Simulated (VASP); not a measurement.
Crystal: NdSb.

```
Nd Sb
1.0
     0.00000    3.16900    3.16900
     3.16900    0.00000    3.16900
     3.16900    3.16900    0.00000
Nd Sb
1 1
Direct
  0.00000 0.00000 0.00000
  0.50000 0.50000 0.50000
```

- Program: VASP 6.6.1
- Task: relaxation of cell and atoms
- Functional: PBE
- Potentials or basis: VASP PAW PBE potentials, release 64 (Nd_3, Sb), 4f in core
- Cutoff: 680 eV
- k mesh: 7 × 7 × 7
- Occupations: fermi-dirac, width 0.05 eV
- Spin: collinear spin, ferromagnetic start
- Starting moments: [3.0, 0.0] μB

At the start: pressure 1.7 GPa; volume 31.82 Å³/atom.

Q: How do energy, volume and symmetry change on relaxing?

A: Over 3 steps the energy falls by 4.7 meV/atom and the volume is 32.75 Å³/atom (+2.9 %); space group Fm-3m (No. 225, to 0.05 Å); moment 0.00 μB per cell.

The path:
| step | energy change (eV) | largest force (eV/Å) | pressure (GPa) | volume (Å³) |
| --- | --- | --- | --- | --- |
| 1 | 0.0000 | 0.0000 | 1.68 | 63.65 |
| 2 | -0.0053 | 0.0000 | -1.03 | 66.78 |
| 3 | -0.0095 | 0.0000 | 0.00 | 65.50 |

Final structure:
```yaml
crystal:
  lattice:
    - [0.00000, 3.19944, 3.19944]
    - [3.19944, 0.00000, 3.19944]
    - [3.19944, 3.19944, 0.00000]
  atoms:
    - { symbol: Nd, position: [0.00000, 0.00000, 0.00000] }
    - { symbol: Sb, position: [0.50000, 0.50000, 0.50000] }
```

Caveat: the magnetic or orbital state may not be the lowest.

Run time: the PBE cell relaxation behind this (2 atoms in its input) took 2.2 min of wall time on one MPI rank of Intel Xeon 6975P-C (Granite Rapids). Command: `mpirun -np 1 vasp_std > vasp.out`. The host was shared, so the time is rough.
